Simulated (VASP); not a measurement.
**A VASP 6.6.1 single-point calculation on LaP**

INCAR

```
TIME = 0.2
NELM = 120
IBRION = -1
NSW = 0
LWAVE = .FALSE.
PREC = Accurate
ALGO = Damped
IVDW = 10
EDIFF = 1E-7
LREAL = .FALSE.
NBANDS = 15
METAGGA = TPSS
ISMEAR = -1
ISIF = 2
SIGMA = 0.02
LASPH = .TRUE.
LCHARG = .FALSE.
ENCUT = 520
```

KPOINTS

```
KPOINTS created by Atomic Simulation Environment
0
Gamma
8 8 8
0 0 0
```

POSCAR

```
La P
 1.0000000000000000
     0.0000000000000000    3.0374387733999999    3.0374387733999999
     3.2120915027999999    0.0000000000000000    3.0374387733999999
     3.2120915027999999    3.0374387733999999    0.0000000000000000
 La  P
   1   1
Cartesian
  0.0000000000000000  0.0000000000000000  0.0000000000000000
  3.2120915027999999  3.0374387733999995  3.0374387733999995
```

The recommended PBE PAW datasets give the neutral cell 16 valence electrons.

Command

```
mpirun -np 1 vasp_std
```

OSZICAR

```
N       E                     dE             d eps       ncg     rms           ort
DAV:   1     0.184793128848E+03    0.18479E+03   -0.61725E+03   885   0.165E+03
DAV:   2     0.495916052627E+02   -0.13520E+03   -0.10609E+03   885   0.266E+02
DAV:   3    -0.100500366029E+01   -0.50597E+02   -0.45967E+02   885   0.163E+02
DAV:   4    -0.149457184805E+02   -0.13941E+02   -0.13195E+02   885   0.919E+01
DAV:   5    -0.194867478041E+02   -0.45410E+01   -0.43845E+01   885   0.484E+01
SDA:   6    -0.181040088295E+02    0.13827E+01   -0.21382E+01   885   0.107E+02   0.000E+00
DMP:   7    -0.199300401727E+02   -0.18260E+01   -0.20005E+01   885   0.608E+01   0.755E+01
DMP:   8    -0.215232480507E+02   -0.15932E+01   -0.12457E+01   885   0.317E+01   0.589E+01
DMP:   9    -0.225105412489E+02   -0.98729E+00   -0.76335E+00   885   0.196E+01   0.356E+01
DMP:  10    -0.231423875201E+02   -0.63185E+00   -0.53826E+00   885   0.144E+01   0.240E+01
...
DMP: 108    -0.257303283442E+02   -0.61208E-05   -0.57233E-05   885   0.134E-04   0.293E-04
DMP: 109    -0.257303341613E+02   -0.58171E-05   -0.54127E-05   885   0.126E-04   0.278E-04
DMP: 110    -0.257303396681E+02   -0.55069E-05   -0.51433E-05   885   0.120E-04   0.263E-04
DMP: 111    -0.257303449038E+02   -0.52357E-05   -0.48696E-05   885   0.114E-04   0.250E-04
DMP: 112    -0.257303498632E+02   -0.49594E-05   -0.46260E-05   885   0.108E-04   0.236E-04
DMP: 113    -0.257303545778E+02   -0.47145E-05   -0.43795E-05   885   0.102E-04   0.224E-04
DMP: 114    -0.257303590471E+02   -0.44693E-05   -0.41597E-05   885   0.975E-05   0.213E-04
DMP: 115    -0.257303632996E+02   -0.42525E-05   -0.39307E-05   885   0.914E-05   0.202E-04
DMP: 116    -0.257303673209E+02   -0.40213E-05   -0.37287E-05   885   0.872E-05   0.191E-04
   1 F= -.28289644E+02 E0= -.28289535E+02  d E =-.218015E-03
```

Standard output (part)

```
POSCAR found type information on POSCAR LaP
 POSCAR found :  2 types and       2 ions
 LDA part: xc-table for (None), standard interpolation
 POSCAR, INCAR and KPOINTS ok, starting setup
 WAVECAR not read
 entering main loop
 hard stop encountered!  aborting job ...
|     The electronic self-consistency was not achieved in the given           |
|     number of steps (NELM). The forces and other quantities evaluated       |
|     might not be reliable so examine the results carefully. If you find     |
|     spurious results, we suggest increasing NELM, if you were close to      |
|     convergence or switching to a different ALGO or adjusting the           |
|     density mixing parameters otherwise.                                    |
 soft stop encountered!  aborting job ...
 deleting file STOPCAR
```

It was cut off at its time limit.

The run took about 15 min on one core of a shared host (Intel Xeon Platinum 8488C) and held 0.29 GiB at most.
